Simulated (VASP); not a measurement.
# BaScO2F (P4/mmm) in VASP: notebook

Runs on BaScO2F. Level: PBEsol. Tasks: single point.

Everything below comes from runs of VASP 6.6.1. Logs are shortened: lines on timing, memory, paths and dates and some standing lists are left out, and cuts for length are marked.

### Step 1. The cell of the first run

The structure is tetragonal, space group P4/mmm (No. 123). The conventional cell has a = 3.870 Å, b = 3.870 Å, c = 3.874 Å, α = 90.00°, β = 90.00°, γ = 90.00°. Ba (site symmetry 4/mmm) has 4 F at 2.74 Å and 8 O at 2.74 Å and 8 Sc at 3.35 Å within 3.6 Å. Sc (site symmetry 4/mmm) has 4 O at 1.94 Å and 2 F at 1.94 Å within 2.6 Å. O (site symmetry mmm) has 2 Sc at 1.94 Å within 2.6 Å. F (site symmetry 4/mmm) has 2 Sc at 1.94 Å within 2.6 Å.

### Step 2. Single point, PBEsol (strain -0.080 along x and y, -0.080 along z)

INCAR reads:

```
SYSTEM = BaScO2F
PREC     = Accurate       ! precision mode
ENCUT    = 520            ! plane-wave cutoff, eV
EDIFF    = 1E-7           ! SCF threshold, eV
ISMEAR   = 0              ! smearing method
SIGMA    = 0.05           ! smearing width, eV
LREAL    = .False.        ! projectors in reciprocal space
LASPH    = .True.         ! aspherical terms in the spheres
NELM     = 80             ! most SCF steps
ALGO     = Normal         ! electronic algorithm
ISIF     = 2              ! what is computed and relaxed
LWAVE    = .False.        ! write WAVECAR
LCHARG   = .True.         ! write CHGCAR
GGA      = PS             ! functional
LELF     = .True.         ! ELF
LVHAR    = .True.       
NBANDS   = 28             ! bands
```

KPOINTS reads:

```
Automatic mesh
0
Gamma
  6 6 6
  0 0 0
```

POSCAR reads:

```
BaScO2F
1.0
    3.8703912400      0.0000000000      0.0000000000
    0.0000000000      3.8703912400      0.0000000000
    0.0000000000      0.0000000000      3.8744999600
Ba Sc O F
1 1 2 1
Direct
    0.5000000000      0.5000000000      0.5000000000
    0.0000000000      0.0000000000      0.0000000000
    0.5000000000      0.0000000000      0.0000000000
    0.0000000000      0.5000000000      0.0000000000
    0.0000000000      0.0000000000      0.5000000000
```

Potentials or basis: VASP PAW PBE potentials, release 64 (Ba_sv, Sc_sv, O, F).

On the command line:

```sh
$ cat potpaw_PBE.64/Ba_sv/POTCAR potpaw_PBE.64/Sc_sv/POTCAR potpaw_PBE.64/O/POTCAR potpaw_PBE.64/F/POTCAR > POTCAR
$ mpirun -np 1 vasp_std > vasp.out
```

OUTCAR:

```text
SYSTEM = BaScO2F
   PREC = Accurate
   ENCUT = 520
   EDIFF = 1E-7
   ISMEAR = 0
   LREAL = .False.
   LASPH = .True.
   NELM = 80
   ISIF = 2
   GGA = PS

 ion  position               nearest neighbor table
   1  0.500  0.500  0.500-   5 2.74   5 2.74   5 2.74   5 2.74   4 2.74   3 2.74   4 2.74   3 2.74
                             4 2.74   3 2.74   4 2.74   3 2.74   2 3.35   2 3.35   2 3.35   2 3.35
   2  0.000  0.000  0.000-   3 1.94   4 1.94   4 1.94   3 1.94   5 1.94   5 1.94   1 3.35   1 3.35
                             1 3.35   1 3.35   1 3.35   1 3.35   1 3.35   1 3.35
   3  0.500  0.000  0.000-   2 1.94   2 1.94   1 2.74   1 2.74   1 2.74   1 2.74
   4  0.000  0.500  0.000-   2 1.94   2 1.94   1 2.74   1 2.74   1 2.74   1 2.74
   5  0.000  0.000  0.500-   2 1.94   2 1.94   1 2.74   1 2.74   1 2.74   1 2.74

  LATTYP: Found a simple tetragonal cell.
 ALAT       =     3.8703912400
 C/A-ratio  =     1.0010615774

  Lattice vectors:

 A1 = (   3.8703912400,   0.0000000000,   0.0000000000)
 A2 = (   0.0000000000,   3.8703912400,   0.0000000000)
 A3 = (   0.0000000000,   0.0000000000,   3.8744999600)

Analysis of symmetry for initial positions (statically):
=====================================================================
 Subroutine PRICEL returns:
 Original cell was already a primitive cell.

 Routine SETGRP: Setting up the symmetry group for a
 simple tetragonal supercell.

 Subroutine GETGRP returns: Found 16 space group operations
 (whereof 16 operations were pure point group operations)
 out of a pool of 16 trial point group operations.

The static configuration has the point symmetry D_4h.

Analysis of symmetry for dynamics (positions and initial velocities):
=====================================================================
 Subroutine PRICEL returns:
 Original cell was already a primitive cell.

 Routine SETGRP: Setting up the symmetry group for a
 simple tetragonal supercell.

 Subroutine GETGRP returns: Found 16 space group operations
 (whereof 16 operations were pure point group operations)
 out of a pool of 16 trial point group operations.

The dynamic configuration has the point symmetry D_4h.

 Subroutine INISYM returns: Found 16 space group operations
 (whereof 16 operations are pure point group operations),
 and found     1 'primitive' translations

----------------------------------------------------------------------------------------

                                     Primitive cell

  volume of cell :      58.0397

  direct lattice vectors                    reciprocal lattice vectors
     3.870391240  0.000000000  0.000000000     0.258371813  0.000000000  0.000000000
     0.000000000  3.870391240  0.000000000     0.000000000  0.258371813  0.000000000
     0.000000000  0.000000000  3.874499960     0.000000000  0.000000000  0.258097822

  length of vectors
     3.870391240  3.870391240  3.874499960     0.258371813  0.258371813  0.258097822

  position of ions in fractional coordinates (direct lattice)
     0.500000000  0.500000000  0.500000000
     0.000000000  0.000000000  0.000000000
     0.500000000  0.000000000  0.000000000
     0.000000000  0.500000000  0.000000000
     0.000000000  0.000000000  0.500000000

  ion indices of the primitive-cell ions
   primitive index   ion index
                 1           1
                 2           2
                 3           3
                 4           4
                 5           5

----------------------------------------------------------------------------------------

 KPOINTS: Automatic mesh

Automatic generation of k-mesh.
 Grid dimensions read from file:
 generate k-points for:    6    6    6

 Generating k-lattice:

  Cartesian coordinates                     Fractional coordinates (reciprocal lattice)
     0.043061969  0.000000000  0.000000000     0.166666667  0.000000000  0.000000000
     0.000000000  0.043061969  0.000000000     0.000000000  0.166666667  0.000000000
     0.000000000  0.000000000  0.043016304     0.000000000  0.000000000  0.166666667

  Length of vectors
     0.043061969  0.043061969  0.043016304

  Shift w.r.t. Gamma in fractional coordinates (k-lattice)
     0.000000000  0.000000000  0.000000000

 Subroutine IBZKPT returns following result:
 ===========================================

 Found     40 irreducible k-points:

 Following reciprocal coordinates:
            Coordinates               Weight
  0.000000  0.000000  0.000000      1.000000
  0.166667  0.000000  0.000000      4.000000
  0.333333  0.000000  0.000000      4.000000
  0.500000  0.000000  0.000000      2.000000
  0.166667  0.166667  0.000000      4.000000
  0.333333  0.166667  0.000000      8.000000
[... 16 lines left out ...]
  0.333333  0.000000  0.333333      8.000000
  0.500000  0.000000  0.333333      4.000000
 [... further k-points ...]
   k-points           NKPTS =     40   k-points in BZ     NKDIM =     40   number of bands    NBANDS=     28
   number of dos      NEDOS =    301   number of ions     NIONS =      5
   total plane-waves  NPLWV =  27000
   dimension x,y,z NGX =    30 NGY =   30 NGZ =   30
   dimension x,y,z NGXF=    60 NGYF=   60 NGZF=   60
   ions per type =               1   1   2   1
   NGX,Y,Z   is equivalent  to a cutoff of  12.89, 12.89, 12.87 a.u.
   NGXF,Y,Z  is equivalent  to a cutoff of  25.77, 25.77, 25.74 a.u.
 SYSTEM =  BaScO2F
   PREC   = accura    normal or accurate (medium, high low for compatibility)
   ISTART =      0    job   : 0-new  1-cont  2-samecut
   ICHARG =      2    charge: 1-file 2-atom 10-const
   ISPIN  =      1    spin polarized calculation?
   LNONCOLLINEAR =      F non collinear calculations
   LSORBIT =      F    spin-orbit coupling
   LASPH  =      T    aspherical Exc in radial PAW
   ENCUT  =  520.0 eV  38.22 Ry    6.18 a.u.   7.20  7.20  7.20*2*pi/ulx,y,z
   NELM   =     80;   NELMIN=  2; NELMDL= -5     # of ELM steps
   EDIFF  = 0.1E-06   stopping-criterion for ELM
   LREAL  =      F    real-space projection
   EDIFFG = 0.1E-05   stopping-criterion for IOM
   NSW    =      0    number of steps for IOM
   IBRION =     -1    ionic relax: 0-MD 1-quasi-New 2-CG
   NFREE  =      0    steps in history (QN), initial steepest desc. (CG)
   ISIF   =      2    stress and relaxation
   ISYM   =      2    0-nonsym 1-usesym 2-fastsym
   POTIM  = 0.5000    time-step for ionic-motion
   TEBEG  =    0.0;   TEEND  =   0.0 temperature during run
   PSTRESS=    0.0 pullay stress
   NELECT =      40.0000    total number of electrons
   NUPDOWN=      -1.0000    fix difference up-down
   EMIN   =  10.00;   EMAX   =-10.00  energy-range for DOS
   EFERMI =   0.00;   METHOD = LEGACY
   ISMEAR =     0;   SIGMA  =   0.05  broadening in eV -4-tet -1-fermi 0-gaus
   EFERMI_NEDOS =   21; number of points for ismear=-14 and -15
   IALGO  =     38    algorithm
   IMIX   =      4    mixing-type and parameters
     AMIX     =   0.40;   BMIX     =  1.00
     AMIX_MAG =   1.60;   BMIX_MAG =  1.00
  volume/ion in A,a.u.               =      11.61        78.33
  Fermi-wavevector in a.u.,A,eV,Ry     =   1.446060  2.732657 28.451007  2.091090
  Thomas-Fermi vector in A             =   2.564172
   LORBIT       =      0    0 simple, 1 ext, 2 COOP (PROOUT), +10 PAW based schemes
   GGA     = PS    functional components
   LHFCALC =     F    Hartree Fock is set to
   AEXX    =    0.0000 exact exchange contribution
   IVDW    =     0    specifies the selected vdW correction
   LEPSILON=     F    determine dielectric tensor
   LRPA    =     F    only Hartree local field effects (RPA)
 non-spin polarized calculation
 Gauss-broadening in eV      SIGMA  =   0.05
  energy-cutoff  :      520.00
  volume of cell :       58.04
 maximum number of plane-waves:      1596
 NGX is ok and might be reduce to    30
   NGX = 15   NGY = 15   NGZ = 15

 number of electron      40.0000014 magnetization

 Free energy of the ion-electron system (eV)
  ---------------------------------------------------
  ext. energy  EPLUGINS =         0.00000000
  ---------------------------------------------------
  free energy    TOTEN  =       -36.79845399 eV

  energy without entropy =      -36.79845399  energy(sigma->0) =      -36.79845399

 E-fermi :   4.7570     XC(G=0): -11.9566

 val. band max:        4.4553277911   @ k =   0.5000   0.5000   0.5000
 cond. band min:       7.8103470463   @ k =   0.0000   0.0000   0.0000
 fundamental gap:      3.3550192553
 Fermi energy:         4.7570074795

 k-point     1 :       0.0000    0.0000    0.0000
  band No.  band energies     occupation
      1     -42.0880      2.00000
      2     -21.6400      2.00000
      3     -21.4503      2.00000
      4     -21.0138      2.00000
      5     -21.0138      2.00000
      6     -20.0793      2.00000
[... 20 lines left out ...]
     27      12.0698      0.00000
     28      12.3658      0.00000

 k-point     2 :       0.1667    0.0000    0.0000
  band No.  band energies     occupation
      1     -42.0862      2.00000
      2     -21.6161      2.00000
      3     -21.4472      2.00000
      4     -21.0446      2.00000
      5     -21.0106      2.00000
      6     -20.1492      2.00000
[... 20 lines left out ...]
     27      12.3847      0.00000
     28      13.0109      0.00000

 k-point     3 :       0.3333    0.0000    0.0000
  band No.  band energies     occupation
      1     -42.0825      2.00000
      2     -21.6361      2.00000
      3     -21.4410      2.00000
      4     -21.0042      2.00000
      5     -20.9650      2.00000
      6     -20.3539      2.00000
[... 20 lines left out ...]
     27      12.3656      0.00000
     28      12.8963      0.00000

 k-point     4 :       0.5000    0.0000    0.0000
  band No.  band energies     occupation
      1     -42.0807      2.00000
      2     -21.6772      2.00000
      3     -21.4378      2.00000
      4     -21.0010      2.00000
      5     -20.7712      2.00000
      6     -20.5758      2.00000
[... 578 lines left out ...]
     27      12.7093      0.00000
     28      13.0595      0.00000

 k-point    23 :       0.3333    0.0000    0.3333
  band No.  band energies     occupation
      1     -42.0717      2.00000
      2     -22.9213      2.00000
      3     -21.3734      2.00000
      4     -20.9934      2.00000
      5     -20.9123      2.00000
      6     -18.5684      2.00000
[... 20 lines left out ...]
     27      12.8254      0.00000
     28      12.8873      0.00000

 k-point    24 :       0.5000    0.0000    0.3333
  band No.  band energies     occupation
      1     -42.0699      2.00000
      2     -22.8803      2.00000
      3     -21.4669      2.00000
      4     -20.9905      2.00000
      5     -20.9175      2.00000
      6     -18.5920      2.00000
[... 20 lines left out ...]
     27      13.2315      0.00000
     28      13.8294      0.00000

 [... further k-points ...]
[... 5 lines left out ...]
  --------------------------------------------------------------------------------------
  -------------------------------------------------------------------------------------
  Total       16.0552411     16.0552411     14.5174312      0.0000000      0.0000000      0.0000000
  in kB      443.2023110    443.2023110    400.7513192      0.0000000      0.0000000      0.0000000
  external PRESSURE =     429.0519804 kB  Pullay stress =       0.0000000 kB

 VOLUME and BASIS-vectors are now :
 -----------------------------------------------------------------------------
  energy-cutoff  :      520.00
  volume of cell :       58.04
      direct lattice vectors                 reciprocal lattice vectors
     3.870391240  0.000000000  0.000000000     0.258371813  0.000000000  0.000000000
     0.000000000  3.870391240  0.000000000     0.000000000  0.258371813  0.000000000
     0.000000000  0.000000000  3.874499960     0.000000000  0.000000000  0.258097822

 POSITION                                       TOTAL-FORCE (eV/Angst)
 -----------------------------------------------------------------------------------
      1.93520      1.93520      1.93725         0.000000      0.000000      0.000000
      0.00000      0.00000      0.00000         0.000000      0.000000      0.000000
      1.93520      0.00000      0.00000         0.000000      0.000000      0.000000
      0.00000      1.93520      0.00000         0.000000      0.000000      0.000000
      0.00000      0.00000      1.93725         0.000000      0.000000      0.000000
 -----------------------------------------------------------------------------------
    total drift:                                0.000000     -0.000000      0.000000

  FREE ENERGIE OF THE ION-ELECTRON SYSTEM (eV)
  ---------------------------------------------------
  free  energy   TOTEN  =       -36.7984539890 eV

  energy  without entropy=      -36.7984539890  energy(sigma->0) =      -36.79845399
```

Run time: 33 s. Hardware: 1 thread of Intel Xeon 6975P-C (Granite Rapids), shared host; peak memory 0.22 GiB.

What came out:

- Free energy: -36.7985 eV
- Pressure: 42.9 GPa
- Band gap on the k mesh: 3.35 eV (least direct gap 3.48 eV)

Caveat: the cell differs from its parent crystal (strain -0.080 along x and y, -0.080 along z); the cell stands under pressure; the PAW data sets were made with another functional, which shifts forces and pressure a little; spin-orbit coupling is left out, which moves the levels of the heavy elements. A k mesh can miss the band edges.

[end of part 1 of 2]
